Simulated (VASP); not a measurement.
# PbBrF (P4/nmm) in VASP: notebook

PbBrF is run at these levels: r2SCAN; tasks: single point.

Everything below comes from runs of VASP 6.6.1. Logs are shortened: lines on timing, memory, paths and dates and some standing lists are left out, and cuts for length are marked.

## Step 1: The cell of the first run

Symmetry: P4/nmm, No. 129, tetragonal system. Conventional cell: a = 4.178 Å, b = 4.178 Å, c = 7.747 Å, α = 90.00°, β = 90.00°, γ = 90.00°. Pb (site symmetry 4mm) has 4 F at 2.55 Å and 4 Br at 3.20 Å within 3.4 Å. Br (site symmetry 4mm) has 6 Pb at 3.20 to 4.15 Å and 4 F at 3.40 Å and 8 Br at 3.79 to 4.18 Å within 4.2 Å. Within 3.5 Å of F (site symmetry -4m2) lie 4 Pb at 2.55 Å and 4 F at 2.95 Å and 4 Br at 3.40 Å.

## Step 2: Single point, r2SCAN

POSCAR

```
PbBrF
1.0
    4.1777614130      0.0000000000      0.0000000000
    0.0000000000      4.1777614130      0.0000000000
    0.0000000000      0.0000000000      7.7469951584
Pb Br F
2 2 2
Direct
    0.0000000000      0.5000000000      0.1886366501
    0.5000000000      0.0000000000      0.8113633499
    0.0000000000      0.5000000000      0.6534965532
    0.5000000000      0.0000000000      0.3465034468
    0.5000000000      0.5000000000      0.0000000000
    0.0000000000      0.0000000000      0.0000000000
```

INCAR.step1

```
SYSTEM = PbBrF
PREC = Accurate
ENCUT = 520
ISMEAR = -1
SIGMA = 0.02
LREAL = .FALSE.
LASPH = .TRUE.
NELM = 60
NBANDS = 37
GGA = PE
ALGO = Normal
EDIFF = 1E-4
LWAVE = .TRUE.
LCHARG = .FALSE.
```

INCAR.step2

```
SYSTEM = PbBrF
PREC = Accurate
ENCUT = 520
EDIFF = 1E-6
ISMEAR = -1
SIGMA = 0.02
LREAL = .FALSE.
LASPH = .TRUE.
NELM = 60
ALGO = Normal
ISIF = 2
LWAVE = .FALSE.
LCHARG = .FALSE.
METAGGA = R2SCAN
LMIXTAU = .TRUE.
NBANDS = 37
ISTART = 1
```

KPOINTS

```
regular mesh
0
G
  6 6 4
  0 0 0
```

Potentials or basis: VASP PAW PBE potentials, release 64 (Pb_d, Br, F).

Started as:

```bash
> cat potpaw_PBE.64/Pb_d/POTCAR potpaw_PBE.64/Br/POTCAR potpaw_PBE.64/F/POTCAR > POTCAR
> cp INCAR.step1 INCAR
> mpirun -np 1 vasp_std > vasp.out
> cp INCAR.step2 INCAR
> mpirun -np 1 vasp_std > vasp.out
```

OUTCAR:

```text
SYSTEM = PbBrF
   PREC = Accurate
   ENCUT = 520
   EDIFF = 1E-6
   ISMEAR = -1
   LREAL = .FALSE.
   LASPH = .TRUE.
   NELM = 60
   ISIF = 2
   METAGGA = R2SCAN
   ISTART = 1

 ion  position               nearest neighbor table
   1  0.000  0.500  0.189-   5 2.55   6 2.55   6 2.55   5 2.55   4 3.20   4 3.20   4 3.20   4 3.20

   2  0.500  0.000  0.811-   5 2.55   6 2.55   5 2.55   6 2.55   3 3.20   3 3.20   3 3.20   3 3.20

   3  0.000  0.500  0.653-   2 3.20   2 3.20   2 3.20   2 3.20
   4  0.500  0.000  0.347-   1 3.20   1 3.20   1 3.20   1 3.20
   5  0.500  0.500  0.000-   1 2.55   2 2.55   2 2.55   1 2.55
   6  0.000  0.000  0.000-   1 2.55   2 2.55   1 2.55   2 2.55

  LATTYP: Found a simple tetragonal cell.
 ALAT       =     4.1777614130
 C/A-ratio  =     1.8543412111

  Lattice vectors:

 A1 = (   4.1777614130,   0.0000000000,   0.0000000000)
 A2 = (   0.0000000000,   4.1777614130,   0.0000000000)
 A3 = (   0.0000000000,   0.0000000000,   7.7469951584)

Analysis of symmetry for initial positions (statically):
=====================================================================
 Subroutine PRICEL returns:
 Original cell was already a primitive cell.

 Routine SETGRP: Setting up the symmetry group for a
 simple tetragonal supercell.

 Subroutine GETGRP returns: Found 16 space group operations
 (whereof  8 operations were pure point group operations)
 out of a pool of 16 trial point group operations.

The static configuration has the point symmetry D_2d.
 The point group associated with its full space group is D_4h.

Analysis of symmetry for dynamics (positions and initial velocities):
=====================================================================
 Subroutine PRICEL returns:
 Original cell was already a primitive cell.

 Routine SETGRP: Setting up the symmetry group for a
 simple tetragonal supercell.

 Subroutine GETGRP returns: Found 16 space group operations
 (whereof  8 operations were pure point group operations)
 out of a pool of 16 trial point group operations.

The dynamic configuration has the point symmetry D_2d.
 The point group associated with its full space group is D_4h.

 Subroutine INISYM returns: Found 16 space group operations
 (whereof  8 operations are pure point group operations),
 and found     1 'primitive' translations

----------------------------------------------------------------------------------------

                                     Primitive cell

  volume of cell :     135.2137

  direct lattice vectors                    reciprocal lattice vectors
     4.177761413  0.000000000  0.000000000     0.239362640  0.000000000  0.000000000
     0.000000000  4.177761413  0.000000000     0.000000000  0.239362640  0.000000000
     0.000000000  0.000000000  7.746995158     0.000000000  0.000000000  0.129082306

  length of vectors
     4.177761413  4.177761413  7.746995158     0.239362640  0.239362640  0.129082306

  position of ions in fractional coordinates (direct lattice)
     0.000000000  0.500000000  0.188636650
     0.500000000  0.000000000  0.811363350
     0.000000000  0.500000000  0.653496553
     0.500000000  0.000000000  0.346503447
     0.500000000  0.500000000  0.000000000
     0.000000000  0.000000000  0.000000000

  ion indices of the primitive-cell ions
   primitive index   ion index
                 1           1
                 2           2
                 3           3
                 4           4
                 5           5
                 6           6

----------------------------------------------------------------------------------------

 KPOINTS: regular mesh

Automatic generation of k-mesh.
 Grid dimensions read from file:
 generate k-points for:    6    6    4

 Generating k-lattice:

  Cartesian coordinates                     Fractional coordinates (reciprocal lattice)
     0.039893773  0.000000000  0.000000000     0.166666667  0.000000000  0.000000000
     0.000000000  0.039893773  0.000000000     0.000000000  0.166666667  0.000000000
     0.000000000  0.000000000  0.032270577     0.000000000  0.000000000  0.250000000

  Length of vectors
     0.039893773  0.039893773  0.032270577

  Shift w.r.t. Gamma in fractional coordinates (k-lattice)
     0.000000000  0.000000000  0.000000000

 Subroutine IBZKPT returns following result:
 ===========================================

 Found     30 irreducible k-points:

 Following reciprocal coordinates:
            Coordinates               Weight
  0.000000  0.000000  0.000000      1.000000
  0.166667  0.000000  0.000000      4.000000
  0.333333  0.000000  0.000000      4.000000
  0.500000  0.000000  0.000000      2.000000
  0.166667  0.166667  0.000000      4.000000
  0.333333  0.166667  0.000000      8.000000
[... 16 lines left out ...]
  0.333333  0.000000  0.500000      4.000000
  0.500000  0.000000  0.500000      2.000000
 [... further k-points ...]
   k-points           NKPTS =     30   k-points in BZ     NKDIM =     30   number of bands    NBANDS=     37
   number of dos      NEDOS =    301   number of ions     NIONS =      6
   total plane-waves  NPLWV =  61440
   dimension x,y,z NGX =    32 NGY =   32 NGZ =   60
   dimension x,y,z NGXF=    64 NGYF=   64 NGZF=  120
   ions per type =               2   2   2
   NGX,Y,Z   is equivalent  to a cutoff of  12.73, 12.73, 12.88 a.u.
   NGXF,Y,Z  is equivalent  to a cutoff of  25.47, 25.47, 25.75 a.u.
 SYSTEM =  PbBrF
   PREC   = accura    normal or accurate (medium, high low for compatibility)
   ISTART =      1    job   : 0-new  1-cont  2-samecut
   ICHARG =      0    charge: 1-file 2-atom 10-const
   ISPIN  =      1    spin polarized calculation?
   LNONCOLLINEAR =      F non collinear calculations
   LSORBIT =      F    spin-orbit coupling
   LASPH  =      T    aspherical Exc in radial PAW
   ENCUT  =  520.0 eV  38.22 Ry    6.18 a.u.   7.77  7.77 14.40*2*pi/ulx,y,z
   NELM   =     60;   NELMIN=  2; NELMDL=  0     # of ELM steps
   EDIFF  = 0.1E-05   stopping-criterion for ELM
   LREAL  =      F    real-space projection
   EDIFFG = 0.1E-04   stopping-criterion for IOM
   NSW    =      0    number of steps for IOM
   IBRION =     -1    ionic relax: 0-MD 1-quasi-New 2-CG
   NFREE  =      0    steps in history (QN), initial steepest desc. (CG)
   ISIF   =      2    stress and relaxation
   ISYM   =      2    0-nonsym 1-usesym 2-fastsym
   POTIM  = 0.5000    time-step for ionic-motion
   TEBEG  =    0.0;   TEEND  =   0.0 temperature during run
   PSTRESS=    0.0 pullay stress
   NELECT =      56.0000    total number of electrons
   NUPDOWN=      -1.0000    fix difference up-down
   EMIN   =  10.00;   EMAX   =-10.00  energy-range for DOS
   EFERMI =   0.00;   METHOD = LEGACY
   ISMEAR =    -1;   SIGMA  =   0.02  broadening in eV -4-tet -1-fermi 0-gaus
   EFERMI_NEDOS =   21; number of points for ismear=-14 and -15
   IALGO  =     38    algorithm
   IMIX   =      4    mixing-type and parameters
     AMIX     =   0.40;   BMIX     =  1.00
     AMIX_MAG =   1.60;   BMIX_MAG =  1.00
  volume/ion in A,a.u.               =      22.54       152.08
  Fermi-wavevector in a.u.,A,eV,Ry     =   1.220293  2.306019 20.260627  1.489114
  Thomas-Fermi vector in A             =   2.355515
   LORBIT       =      0    0 simple, 1 ext, 2 COOP (PROOUT), +10 PAW based schemes
   METAGGA = R2SCAN    functional components
   LHFCALC =     F    Hartree Fock is set to
   AEXX    =    0.0000 exact exchange contribution
   IVDW    =     0    specifies the selected vdW correction
   LEPSILON=     F    determine dielectric tensor
   LRPA    =     F    only Hartree local field effects (RPA)
 non-spin polarized calculation
  energy-cutoff  :      520.00
  volume of cell :      135.21
 maximum number of plane-waves:      3660
 NGX is ok and might be reduce to    32
   NGX = 15   NGY = 15   NGZ = 29

 number of electron      55.9999993 magnetization

 Free energy of the ion-electron system (eV)
  ---------------------------------------------------
  ext. energy  EPLUGINS =         0.00000000
  ---------------------------------------------------
  free energy    TOTEN  =      -156.44827631 eV

  energy without entropy =     -156.44827631  energy(sigma->0) =     -156.44827631

 E-fermi :   2.9316     XC(G=0): -10.0043

 val. band max:        2.4760769315   @ k =   0.0000   0.0000   0.5000
 cond. band min:       5.4442713883   @ k =   0.0000   0.0000   0.5000
 fundamental gap:      2.9681944568
 Fermi energy:         2.9316424661

 k-point     1 :       0.0000    0.0000    0.0000
  band No.  band energies     occupation
      1     -21.0348      2.00000
      2     -20.6748      2.00000
      3     -13.6808      2.00000
      4     -13.6594      2.00000
      5     -13.6594      2.00000
      6     -13.6578      2.00000
[... 29 lines left out ...]
     36      11.5976      0.00000
     37      12.3888      0.00000

 k-point     2 :       0.1667    0.0000    0.0000
  band No.  band energies     occupation
      1     -21.0094      2.00000
      2     -20.6975      2.00000
      3     -13.6727      2.00000
      4     -13.6603      2.00000
      5     -13.6564      2.00000
      6     -13.6523      2.00000
[... 29 lines left out ...]
     36      12.2099      0.00000
     37      12.3336      0.00000

 k-point     3 :       0.3333    0.0000    0.0000
  band No.  band energies     occupation
      1     -20.9411      2.00000
      2     -20.7610      2.00000
      3     -13.6643      2.00000
      4     -13.6536      2.00000
      5     -13.6500      2.00000
      6     -13.6448      2.00000
[... 29 lines left out ...]
     36      12.2090      0.00000
     37      12.7541      0.00000

 k-point     4 :       0.5000    0.0000    0.0000
  band No.  band energies     occupation
      1     -20.8498      2.00000
      2     -20.8498      2.00000
      3     -13.6587      2.00000
      4     -13.6587      2.00000
      5     -13.6432      2.00000
      6     -13.6432      2.00000
[... 29 lines left out ...]
     36      12.3285      0.00000
     37      12.5711      0.00000
[... 683 lines left out ...]
      1     -21.0094      2.00000
      2     -20.6975      2.00000
      3     -13.6672      2.00000
      4     -13.6573      2.00000
      5     -13.6563      2.00000
      6     -13.6557      2.00000
[... 29 lines left out ...]
     36      12.1265      0.00000
     37      13.4798      0.00000

 k-point    23 :       0.3333    0.0000    0.5000
  band No.  band energies     occupation
      1     -20.9409      2.00000
      2     -20.7610      2.00000
      3     -13.6674      2.00000
      4     -13.6591      2.00000
      5     -13.6499      2.00000
      6     -13.6356      2.00000
[... 29 lines left out ...]
     36      13.2560      0.00000
     37      13.3611      0.00000

 k-point    24 :       0.5000    0.0000    0.5000
  band No.  band energies     occupation
      1     -20.8498      2.00000
      2     -20.8498      2.00000
      3     -13.6637      2.00000
      4     -13.6637      2.00000
      5     -13.6437      2.00000
      6     -13.6437      2.00000
[... 29 lines left out ...]
     36      12.7397      0.00000
     37      14.0717      0.00000

 [... further k-points ...]

------------------------ aborting loop because EDIFF is reached ----------------------------------------

  FORCE on cell =-STRESS in cart. coord.  units (eV):
  Direction    XX          YY          ZZ          XY          YZ          ZX
  --------------------------------------------------------------------------------------
  -------------------------------------------------------------------------------------
  Total       -0.0408452     -0.0408452     -0.0492795      0.0000000      0.0000000      0.0000000
  in kB       -0.4839842     -0.4839842     -0.5839241      0.0000000      0.0000000      0.0000000
  external PRESSURE =      -0.5172975 kB  Pullay stress =       0.0000000 kB

 VOLUME and BASIS-vectors are now :
 -----------------------------------------------------------------------------
  energy-cutoff  :      520.00
  volume of cell :      135.21
      direct lattice vectors                 reciprocal lattice vectors
     4.177761413  0.000000000  0.000000000     0.239362640  0.000000000  0.000000000
     0.000000000  4.177761413  0.000000000     0.000000000  0.239362640  0.000000000
     0.000000000  0.000000000  7.746995158     0.000000000  0.000000000  0.129082306

 POSITION                                       TOTAL-FORCE (eV/Angst)
 -----------------------------------------------------------------------------------
      0.00000      2.08888      1.46137        -0.000000      0.000000      0.023711
      2.08888      0.00000      6.28563         0.000000     -0.000000     -0.023711
      0.00000      2.08888      5.06263        -0.000000      0.000000     -0.002325
      2.08888      0.00000      2.68436         0.000000     -0.000000      0.002325
      2.08888      2.08888      0.00000         0.000000     -0.000000      0.000000
      0.00000      0.00000      0.00000        -0.000000      0.000000      0.000000
 -----------------------------------------------------------------------------------
    total drift:                                0.000000     -0.000000      0.000000

  FREE ENERGIE OF THE ION-ELECTRON SYSTEM (eV)
  ---------------------------------------------------
  free  energy   TOTEN  =      -156.4482763083 eV

  energy  without entropy=     -156.4482763083  energy(sigma->0) =     -156.44827631
```

It took 4.1 min on 1 thread of Intel Xeon 6975P-C (Granite Rapids), shared host; peak memory 0.32 GiB.

What came out:

```
Free energy            : -156.4483 eV
Pressure               : -0.1 GPa
Largest force          : 0.024 eV/Å
Band gap on the k mesh : 2.97 eV
```

Forces in eV/Å, atoms in the order of the input:
```
Pb   0.000  0.000  0.024
Pb   0.000  0.000 -0.024
Br   0.000  0.000 -0.002
Br   0.000  0.000  0.002
F    0.000  0.000  0.000
F    0.000  0.000  0.000
```

Levels at points of the mesh, in eV from the valence-band top:
```csv
k point,band 25,band 26,band 27,band 28,band 29,band 30,band 31,band 32
"(0.00, 0.00, 0.00)",-1.45,-0.97,-0.97,-0.32,3.84,4.90,6.43,6.43
"(0.50, 0.00, 0.00)",-0.85,-0.85,-0.29,-0.29,4.42,4.42,5.43,5.43
"(0.50, 0.50, 0.00)",-1.42,-1.42,-0.80,-0.80,4.71,4.71,5.63,5.63
"(0.00, 0.00, 0.50)",-1.54,-0.79,-0.79,0.00,2.97,4.59,6.55,6.55
"(0.50, 0.00, 0.50)",-0.86,-0.86,-0.34,-0.34,4.22,4.22,5.45,5.45
"(0.50, 0.50, 0.50)",-2.07,-2.07,-1.08,-1.08,5.15,5.15,5.37,5.37
```

Caveat: the PAW data sets were made with another functional, which shifts forces and pressure a little; spin-orbit coupling is left out, which moves the levels of the heavy elements. r2SCAN opens gaps a little over a GGA but as a rule still falls short of measured ones.

[end of part 1 of 2]
